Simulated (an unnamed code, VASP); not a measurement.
**ZnWO4: VASP beside the unnamed code**

Aim: how closely do two programs agree when they are given the same cell, functional and k mesh? The cell is taken from a series of runs on this material, whose earlier steps may have relaxed, scaled, displaced or heated it; both programs get it as it stands.

Method: plane waves, with VASP 6.6.1 beside it; PBEsol, in the unnamed code.

## 1. Set-up

The structure is monoclinic, space group P2/c (No. 13). Conventional cell: a = 4.699 Å, b = 5.729 Å, c = 4.937 Å, α = 90.00°, β = 90.61°, γ = 90.00°. Zn has 6 O at 2.03 to 2.23 Å nearest. W has 6 O at 1.80 to 2.14 Å nearest. Nearest to O lie 2 W at 1.92 to 2.14 Å and 1 Zn at 2.03 Å. Nearest to O lie 1 W at 1.80 Å and 2 Zn at 2.09 to 2.23 Å. Farther neighbours and most contacts between anions are not listed.

Structure file:

```
Zn W O
1.0
     4.69860    0.00000    0.00000
     0.00000    5.72930    0.00000
    -0.05299    0.00000    4.93642
Zn W O
2 2 8
Cartesian
  2.3361 3.9188 1.2341
  2.3096 1.8105 3.7023
  -0.0132 1.0461 1.2341
  -0.0397 4.6832 3.7023
  0.9695 0.6021 4.6220
  3.6496 0.6021 2.7827
  3.6761 5.1272 0.3144
  0.9960 5.1272 2.1538
  1.1840 2.1640 1.9726
  3.4881 2.1640 0.4956
  3.4616 3.5653 2.9638
  1.1575 3.5653 4.4408
```

## 2. VASP: dielectric response, PBEsol

The response to a field tests empty states and converges slowly with the mesh.

Lines of VASP's logs that name or quote its potential files are left out.

File INCAR:

```
SYSTEM = ZnWO4
PREC = Accurate
ENCUT = 520
EDIFF = 1E-08
NELM = 120
ISMEAR = 0
SIGMA = 0.01
LREAL = .FALSE.
ALGO = Normal
GGA = PS
NBANDS = 54
LASPH = .TRUE.
LORBIT = 11
LWAVE = .FALSE.
LCHARG = .FALSE.
ISIF = 2
LEPSILON = .TRUE.
GGA_COMPAT = .FALSE.
EFERMI = MIDGAP
KPAR = 2
```

File POSCAR:

```
ZnWO4
1.0
    4.6986000000      0.0000000000      0.0000000000
    0.0000000000      5.7293000000      0.0000000000
   -0.0529884090      0.0000000000      4.9364156144
Zn W O
2 2 8
Direct
    0.5000000000      0.6840000000      0.2500000000
    0.5000000000      0.3160000000      0.7500000000
    0.0000000000      0.1825800000      0.2500000000
    0.0000000000      0.8174200000      0.7500000000
    0.2169000000      0.1051000000      0.9363000000
    0.7831000000      0.1051000000      0.5637000000
    0.7831000000      0.8949000000      0.0637000000
    0.2169000000      0.8949000000      0.4363000000
    0.2565000000      0.3777000000      0.3996000000
    0.7435000000      0.3777000000      0.1004000000
    0.7435000000      0.6223000000      0.6004000000
    0.2565000000      0.6223000000      0.8996000000
```

File KPOINTS:

```
Automatic mesh
0
Gamma
4 4 4
0 0 0
```

PAW data sets: Zn, W and O (PBE family, release 64).

Run with:

```sh
mpirun -np 2 vasp_std
```

Numbers of over 12 decimals in the logs are rounded to 6 here.

What it wrote:

```text
[banner, memory and clock lines left out]
running    2 mpi-ranks, on    1 nodes
 distrk:  each k-point on    1 cores,    2 groups
 distr:  one band on    1 cores,    1 groups

 POSCAR found type information on POSCAR ZnW O
 POSCAR found :  3 types and      12 ions
|                                                                             |
|               ----> ADVICE to this user running VASP <----                  |
|                                                                             |
|     You enforced a specific xc type in the INCAR file but a different       |
|     [... a line on the potential file left out ...]
|     I HOPE YOU KNOW WHAT YOU ARE DOING!                                     |
|                                                                             |

 LDA part: xc-table for (Slater+PW92), standard interpolation
 POSCAR, INCAR and KPOINTS ok, starting setup
 FFT: planning ... GRIDC
 FFT: planning ... GRID_SOFT
 FFT: planning ... GRID
 WAVECAR not read
 entering main loop
       N       E                     dE             d eps       ncg     rms          rms(c)
DAV:   1     0.950867068834E+03    0.95087E+03   -0.40314E+04  3240   0.182E+03
DAV:   2     0.444615578932E+02   -0.90641E+03   -0.84945E+03  3424   0.501E+02
DAV:   3    -0.107019989336E+03   -0.15148E+03   -0.14739E+03  3564   0.198E+02
DAV:   4    -0.114495698751E+03   -0.74757E+01   -0.73973E+01  3864   0.480E+01
DAV:   5    -0.114626352709E+03   -0.13065E+00   -0.13032E+00  3872   0.651E+00    0.747E+01
DAV:   6    -0.967577392862E+02    0.17869E+02   -0.74994E+01  4884   0.708E+01    0.197E+01
DAV:   7    -0.962572250745E+02    0.50051E+00   -0.14266E+01  4126   0.234E+01    0.257E+01
DAV:   8    -0.957353980840E+02    0.52183E+00   -0.15580E+00  4082   0.154E+01    0.175E+00
DAV:   9    -0.957202396038E+02    0.15158E-01   -0.29859E-01  4624   0.103E+01    0.635E-01
DAV:  10    -0.957236513297E+02   -0.34117E-02   -0.49749E-02  3756   0.131E+00    0.260E-01
DAV:  11    -0.957239830022E+02   -0.33167E-03   -0.53969E-03  4306   0.464E-01    0.212E-01
DAV:  12    -0.957239975575E+02   -0.14555E-04   -0.11000E-03  4752   0.451E-01    0.704E-02
DAV:  13    -0.957239944374E+02    0.31201E-05   -0.35224E-04  4666   0.280E-01    0.322E-02
DAV:  14    -0.957239919288E+02    0.25086E-05   -0.84650E-05  4272   0.654E-02    0.284E-02
DAV:  15    -0.957239922261E+02   -0.29727E-06   -0.58455E-06  4586   0.282E-02    0.111E-02
DAV:  16    -0.957239921394E+02    0.86675E-07   -0.57542E-06  4720   0.208E-02    0.131E-02
DAV:  17    -0.957239920060E+02    0.13344E-06   -0.14727E-06  4550   0.129E-02    0.323E-03
DAV:  18    -0.957239919561E+02    0.49904E-07   -0.13230E-07  4546   0.509E-03    0.270E-03
DAV:  19    -0.957239919238E+02    0.32253E-07   -0.15790E-07  4652   0.387E-03    0.365E-04
DAV:  20    -0.957239919332E+02   -0.93933E-08   -0.22156E-08  2146   0.102E-03
   1 F= -.95723992E+02 E0= -.95723992E+02  d E =0.000000E+00
 Linear response reoptimize wavefunctions to high precision
DAV:   1    -0.957239919385E+02   -0.52478E-08   -0.54668E-09  2046   0.873E-04
DAV:   2    -0.957239919388E+02   -0.32742E-09   -0.19937E-09  1926   0.254E-04
DAV:   3    -0.957239919388E+02   -0.50932E-10   -0.36100E-10  1890   0.120E-04
 Linear response G [H, r] |phi>, progress :
  Direction:   1
       N       E                     dE             d eps       ncg     rms
RMM:   1    -0.324178957988E+03   -0.32418E+03    0.17866E+02  7902   0.117E+02
RMM:   2    -0.293004738975E+03    0.31174E+02   -0.40274E+01  5289   0.417E+01
RMM:   3    -0.294375580483E+03   -0.13708E+01   -0.24517E+00  5634   0.623E+00
RMM:   4    -0.294431077272E+03   -0.55497E-01   -0.77820E-02  5707   0.111E+00
RMM:   5    -0.294433158293E+03   -0.20810E-02   -0.57410E-03  5745   0.248E-01
RMM:   6    -0.294433348611E+03   -0.19032E-03   -0.47781E-04  5772   0.621E-02
RMM:   7    -0.294433362327E+03   -0.13716E-04   -0.98404E-05  6116   0.190E-02
RMM:   8    -0.294433362920E+03   -0.59271E-06   -0.55411E-05  6111   0.813E-03
RMM:   9    -0.294433363063E+03   -0.14298E-06   -0.26516E-05  6056   0.556E-03
RMM:  10    -0.294433363275E+03   -0.21225E-06    0.18245E-04  5390   0.484E-03
RMM:  11    -0.294433366075E+03   -0.27996E-05    0.24400E-04  4992   0.469E-03
RMM:  12    -0.294433360650E+03    0.54248E-05    0.62784E-04  4429   0.463E-03
RMM:  13    -0.294433361373E+03   -0.72316E-06    0.15144E-04  4255   0.464E-03
 Linear response G [H, r] |phi>, progress :
  Direction:   2
       N       E                     dE             d eps       ncg     rms
RMM:   1    -0.324945373575E+03   -0.32495E+03    0.16007E+02  7804   0.114E+02
RMM:   2    -0.291678898731E+03    0.33266E+02   -0.39399E+01  5312   0.400E+01
RMM:   3    -0.292807865675E+03   -0.11290E+01   -0.23603E+00  5648   0.603E+00
RMM:   4    -0.292860332121E+03   -0.52466E-01   -0.72424E-02  5710   0.107E+00
[...]
RMM:  10    -0.292862423368E+03   -0.37714E-05    0.61920E-04  5468   0.473E-03
RMM:  11    -0.292862419926E+03    0.34412E-05    0.61144E-04  5159   0.463E-03
RMM:  12    -0.292862424975E+03   -0.50485E-05    0.67401E-04  4695   0.457E-03
RMM:  13    -0.292862418115E+03    0.68602E-05    0.52666E-04  4495   0.461E-03
 Linear response G [H, r] |phi>, progress :
  Direction:   3
       N       E                     dE             d eps       ncg     rms
[...]
RMM:   5    -0.177303825339E+01   -0.10236E-04   -0.23364E-05  5727   0.120E-02
RMM:   6    -0.177303918370E+01   -0.93031E-06   -0.15299E-06  5736   0.293E-03
RMM:   7    -0.177303924234E+01   -0.58640E-07   -0.25186E-07  5710   0.870E-04
RMM:   8    -0.177303924786E+01   -0.55184E-08   -0.93066E-08  4571   0.379E-04
 change of polarisation eV/A/(eV/A) component  2 :     0.035     3.546     0.018
 dielectric tensor                  component  2 :     0.047     5.829     0.024
 Linear response to external field (no local field effect), progress :
  Direction:   3
       N       E                     dE             d eps       ncg     rms          rms(c)
RMM:   1    -0.183226656319E+01   -0.18323E+01   -0.83444E+00  6284   0.618E+00
RMM:   2    -0.197495797848E+01   -0.14269E+00   -0.57873E-02  5208   0.178E+00
RMM:   3    -0.198690098824E+01   -0.11943E-01   -0.11820E-02  5481   0.323E-01
RMM:   4    -0.198734134149E+01   -0.44035E-03   -0.45488E-04  5607   0.575E-02
RMM:   5    -0.198735465598E+01   -0.13314E-04   -0.28759E-05  5734   0.129E-02
RMM:   6    -0.198735582080E+01   -0.11648E-05   -0.18466E-06  5767   0.307E-03
RMM:   7    -0.198735589256E+01   -0.71758E-07   -0.28877E-07  5743   0.921E-04
RMM:   8    -0.198735589983E+01   -0.72716E-08   -0.11817E-07  4567   0.401E-04
RMM:   9    -0.198735590007E+01   -0.24601E-09   -0.95081E-08  3753   0.282E-04
 change of polarisation eV/A/(eV/A) component  3 :     0.085     0.018     3.975
 dielectric tensor                  component  3 :     0.116     0.024     6.412
 Linear response to external field, progress :
  Direction:   1
       N       E                     dE             d eps       ncg     rms          rms(c)
RMM:   1    -0.189075854531E+01   -0.18908E+01   -0.87914E+00  6093   0.620E+00
RMM:   2    -0.208103375047E+01   -0.19028E+00   -0.89002E-02  5205   0.181E+00    0.434E+00
RMM:   3    -0.175161968990E+01    0.32941E+00   -0.25609E+00  5524   0.550E+00    0.316E+00
RMM:   4    -0.161817235704E+01    0.13345E+00   -0.39028E-01  5088   0.243E+00    0.863E-01
RMM:   5    -0.164478292293E+01   -0.26611E-01   -0.10935E-01  5542   0.138E+00    0.368E-01
RMM:   6    -0.164722813414E+01   -0.24452E-02   -0.53427E-03  5689   0.299E-01    0.165E-01
RMM:   7    -0.164774117071E+01   -0.51304E-03   -0.16943E-03  5713   0.155E-01    0.608E-02
RMM:   8    -0.165010187900E+01   -0.23607E-02   -0.10594E-04  5671   0.462E-02    0.156E-02
RMM:   9    -0.165058849115E+01   -0.48661E-03   -0.17705E-05  5808   0.122E-02    0.511E-03
RMM:  10    -0.165060792854E+01   -0.19437E-04   -0.60907E-06  5849   0.469E-03    0.750E-04
RMM:  11    -0.165061824721E+01   -0.10319E-04   -0.19422E-06  5923   0.110E-03    0.389E-04
RMM:  12    -0.165062331110E+01   -0.50639E-05    0.29106E-06  5915   0.552E-04    0.168E-04
RMM:  13    -0.165061947727E+01    0.38338E-05   -0.10660E-06  5256   0.266E-04    0.108E-04
RMM:  14    -0.165061845979E+01    0.10175E-05   -0.54838E-06  5140   0.257E-04    0.176E-05
RMM:  15    -0.165061798534E+01    0.47446E-06   -0.31428E-06  3295   0.215E-04    0.352E-06
 change of polarisation eV/A/(eV/A) component  1 :     3.148     0.030     0.061
 dielectric tensor                  component  1 :     5.287     0.041     0.084
 Linear response to external field, progress :
  Direction:   2
       N       E                     dE             d eps       ncg     rms          rms(c)
RMM:   1    -0.163744063464E+01   -0.16374E+01   -0.70742E+00  6254   0.598E+00
RMM:   2    -0.176416703497E+01   -0.12673E+00   -0.67195E-02  5112   0.170E+00    0.343E+00
RMM:   3    -0.159021025878E+01    0.17396E+00   -0.11596E+00  5419   0.393E+00    0.263E+00
RMM:   4    -0.154457639069E+01    0.45634E-01   -0.17597E-01  5308   0.159E+00    0.795E-01
RMM:   5    -0.156157294304E+01   -0.16997E-01   -0.23427E-02  5644   0.681E-01    0.300E-01
RMM:   6    -0.157970540586E+01   -0.18132E-01   -0.33096E-03  5710   0.240E-01    0.117E-01
RMM:   7    -0.158170301794E+01   -0.19976E-02   -0.30204E-04  5741   0.493E-02    0.822E-02
RMM:   8    -0.158338114032E+01   -0.16781E-02   -0.72564E-05  5641   0.343E-02    0.100E-02
RMM:   9    -0.158346413861E+01   -0.82998E-04    0.37780E-07  5450   0.655E-03    0.371E-03
RMM:  10    -0.158352133709E+01   -0.57198E-04    0.73742E-06  5867   0.300E-03    0.717E-04
RMM:  11    -0.158353444209E+01   -0.13105E-04    0.55907E-06  5937   0.837E-04    0.309E-04
RMM:  12    -0.158353395790E+01    0.48419E-06    0.65686E-07  5901   0.435E-04    0.116E-04
RMM:  13    -0.158353354642E+01    0.41149E-06    0.47915E-06  5157   0.284E-04    0.563E-05
RMM:  14    -0.158353395005E+01   -0.40364E-06    0.49774E-06  4684   0.252E-04    0.138E-05
RMM:  15    -0.158353369325E+01    0.25680E-06    0.48772E-06  3023   0.230E-04    0.632E-06
 change of polarisation eV/A/(eV/A) component  2 :     0.031     3.014     0.014
 dielectric tensor                  component  2 :     0.043     5.104     0.019
 Linear response to external field, progress :
  Direction:   3
       N       E                     dE             d eps       ncg     rms          rms(c)
RMM:   1    -0.183226656319E+01   -0.18323E+01   -0.83444E+00  6284   0.618E+00
RMM:   2    -0.197496290627E+01   -0.14270E+00   -0.57927E-02  5209   0.178E+00    0.302E+00
RMM:   3    -0.184763445735E+01    0.12733E+00   -0.87746E-01  5514   0.333E+00    0.183E+00
RMM:   4    -0.182164603750E+01    0.25988E-01   -0.95025E-02  5325   0.134E+00    0.788E-01
RMM:   5    -0.186186926744E+01   -0.40223E-01   -0.25004E-02  5608   0.745E-01    0.223E-01
RMM:   6    -0.186839913203E+01   -0.65299E-02   -0.16761E-03  5717   0.170E-01    0.997E-02
RMM:   7    -0.186980291460E+01   -0.14038E-02   -0.89136E-04  5668   0.117E-01    0.570E-02
RMM:   8    -0.187115213749E+01   -0.13492E-02   -0.15812E-04  5472   0.486E-02    0.740E-03
RMM:   9    -0.187140768734E+01   -0.25555E-03   -0.83290E-06  5823   0.908E-03    0.146E-03
RMM:  10    -0.187146074241E+01   -0.53055E-04   -0.50305E-06  5910   0.210E-03    0.497E-04
RMM:  11    -0.187146213357E+01   -0.13912E-05   -0.12899E-07  5973   0.657E-04    0.258E-04
RMM:  12    -0.187146666768E+01   -0.45341E-05   -0.40579E-06  5918   0.390E-04    0.950E-05
RMM:  13    -0.187146625377E+01    0.41391E-06   -0.10267E-05  5131   0.297E-04    0.335E-05
RMM:  14    -0.187146589067E+01    0.36310E-06   -0.44901E-06  4395   0.277E-04    0.974E-06
 change of polarisation eV/A/(eV/A) component  3 :     0.061     0.015     3.572
 dielectric tensor                  component  3 :     0.084     0.021     5.864
 Born effective charges drift removed
```

From OUTCAR (step 2):

```text
ion  position               nearest neighbor table
   1  0.500  0.684  0.250-   7 2.03   8 2.03  11 2.09  12 2.09   9 2.23  10 2.23
   2  0.500  0.316  0.750-   5 2.03   6 2.03   9 2.09  10 2.09  11 2.23  12 2.23
   3  0.000  0.183  0.250-   9 1.80  10 1.80   5 1.92   6 1.92   7 2.14   8 2.14   4 3.24   4 3.24

  LATTYP: Found a simple monoclinic cell.
 ALAT       =     4.6986000000
 B/A-ratio  =     1.2193632146
 C/A-ratio  =     1.0506746690
 COS(beta)  =    -0.0107335688

 Subroutine GETGRP returns: Found  4 space group operations
 (whereof  2 operations were pure point group operations)

The static configuration has the point symmetry S_2 .
 The point group associated with its full space group is C_2h.

 Found     30 irreducible k-points:

   k-points           NKPTS =     30   k-points in BZ     NKDIM =     30   number of bands    NBANDS=     54

   dimension x,y,z NGX =    36 NGY =   48 NGZ =   40
   dimension x,y,z NGXF=    72 NGYF=   96 NGZF=   80

   ENCUT  =  520.0 eV  38.22 Ry    6.18 a.u.   8.74 10.65  9.18*2*pi/ulx,y,z

   NELECT =      84.0000    total number of electrons

 k-points in reciprocal lattice and weights: Automatic mesh
   0.00000000  0.00000000  0.00000000       0.016
   0.25000000  0.00000000  0.00000000       0.031
   0.50000000  0.00000000  0.00000000       0.016
   0.00000000  0.25000000  0.00000000       0.031
   0.25000000  0.25000000  0.00000000       0.062
   0.50000000  0.25000000  0.00000000       0.031
   0.00000000  0.50000000  0.00000000       0.016
   0.25000000  0.50000000  0.00000000       0.031
   0.50000000  0.50000000  0.00000000       0.016
[...]
0.25000000  0.50000000  0.50000000       0.031
   0.50000000  0.50000000  0.50000000       0.016

 average (electrostatic) potential at core
       1 -34.4867       2 -34.4867       3 -43.9330       4 -43.9330       5 -71.9685
       6 -71.9685       7 -71.9685       8 -71.9685       9 -72.2420      10 -72.2420
      11 -72.2420      12 -72.2420

  Total       -0.7724539     -0.8575658     -1.0313140      0.0000000      0.0000000      0.0697209
  in kB       -9.3132530    -10.3394230    -12.4342536      0.0000000      0.0000000      0.8406050
  external PRESSURE =     -10.6956432 kB  Pullay stress =       0.0000000 kB

  energy-cutoff  :      520.00
  volume of cell :      132.89
      direct lattice vectors                 reciprocal lattice vectors
     4.698600000  0.000000000  0.000000000     0.212829353  0.000000000  0.002284550
     0.000000000  5.729300000  0.000000000     0.000000000  0.174541392  0.000000000
    -0.052988409  0.000000000  4.936415614     0.000000000  0.000000000  0.202576136

 POSITION                                       TOTAL-FORCE (eV/Angst)
 -----------------------------------------------------------------------------------
      2.33605      3.91884      1.23410         0.000000     -0.135406     -0.000000
      2.30956      1.81046      3.70231        -0.000000      0.135406     -0.000000
     -0.01325      1.04606      1.23410        -0.000000     -0.288031     -0.000000
     -0.03974      4.68324      3.70231        -0.000000      0.288031     -0.000000
      0.96951      0.60215      4.62197        -0.017799     -0.046984     -0.121405
      3.64960      0.60215      2.78266         0.017799     -0.046984      0.121405
      3.67610      5.12715      0.31445         0.017799      0.046984      0.121405
      0.99601      5.12715      2.15376        -0.017799      0.046984     -0.121405
      1.18402      2.16396      1.97259         0.203570      0.109309      0.181823
      3.48809      2.16396      0.49562        -0.203570      0.109309     -0.181823
      3.46159      3.56534      2.96382        -0.203570     -0.109309     -0.181823
      1.15752      3.56534      4.44080         0.203570     -0.109309      0.181823
 -----------------------------------------------------------------------------------
    total drift:                                0.000000     -0.000000      0.000000

 MACROSCOPIC STATIC DIELECTRIC TENSOR (including local field effects in DFT)
 ------------------------------------------------------
           5.287240     0.000000     0.083577
           0.000000     5.104199     0.000000
           0.083575     0.000000     5.864336
 ------------------------------------------------------

 PIEZOELECTRIC TENSOR (including local field effects)  for field in x, y, z        (C/m^2)
          XX          YY          ZZ          XY          YZ          ZX
  --------------------------------------------------------------------------------
  x     0.00000     0.00000     0.00000     0.00000     0.00000     0.00000
  y     0.00000     0.00000     0.00000     0.00000     0.00000     0.00000
  z     0.00000     0.00000     0.00000     0.00000     0.00000     0.00000

 BORN EFFECTIVE CHARGES (including local field effects) (in |e|, cummulative output)
 ---------------------------------------------------------------------------------
 ion    1
    1     3.42673     0.00000     0.06235
    2     0.00000     2.64455     0.00000
    3    -0.00210     0.00000     2.64615
 ion    2
    1     3.42673     0.00000     0.06235
    2     0.00000     2.64455     0.00000
    3    -0.00210     0.00000     2.64615
 ion    3
    1     5.06048     0.00000     0.11352
    2     0.00000     5.75935     0.00000
    3     0.20389     0.00000     7.45105
 ion    4
    1     5.06048     0.00000     0.11352
    2     0.00000     5.75935     0.00000
    3     0.20389     0.00000     7.45105
 ion    5
    1    -1.88738    -0.34436     0.72805
    2    -0.28020    -1.93236    -0.75070
    3     0.87675    -1.00196    -3.25913
 ion    6
    1    -1.88738     0.34436     0.72805
    2     0.28020    -1.93236     0.75070
    3     0.87675     1.00196    -3.25913
 ion    7
    1    -1.88738    -0.34436     0.72805
    2    -0.28020    -1.93236    -0.75070
    3     0.87675    -1.00196    -3.25913
 ion    8
    1    -1.88738     0.34436     0.72805
    2     0.28020    -1.93236     0.75070
    3     0.87675     1.00196    -3.25913
 ion    9
    1    -2.35622    -1.17238    -0.81598
    2    -1.34125    -2.26959    -0.70097
    3    -0.97765    -0.54855    -1.78947
 ion   10
    1    -2.35622     1.17238    -0.81598
    2     1.34125    -2.26959     0.70097
    3    -0.97765     0.54855    -1.78947
 ion   11
    1    -2.35622    -1.17238    -0.81598
    2    -1.34125    -2.26959    -0.70097
    3    -0.97765    -0.54855    -1.78947
 ion   12
    1    -2.35622     1.17238    -0.81598
    2     1.34125    -2.26959     0.70097
    3    -0.97765     0.54855    -1.78947
```

This run has no spin polarisation, so a moment on W, if there is one, isn't seen.

(Continued in part 2 of 2.)

[Lines on the potential files, build, host, timing and source positions are cut from VASP's logs without a mark.]

[Logs are printed without paths, hosts, clocks, repeated set-up lines and the standing remarks that a program may print on its own settings, such as how far it seeks lower states.]

[Hosts, paths, dates, database ids (printed as entryN), source tags and the programs' standing remarks are cut or masked in the printed files.]

[VASP runs that did not converge can be left out without a line of their own.]
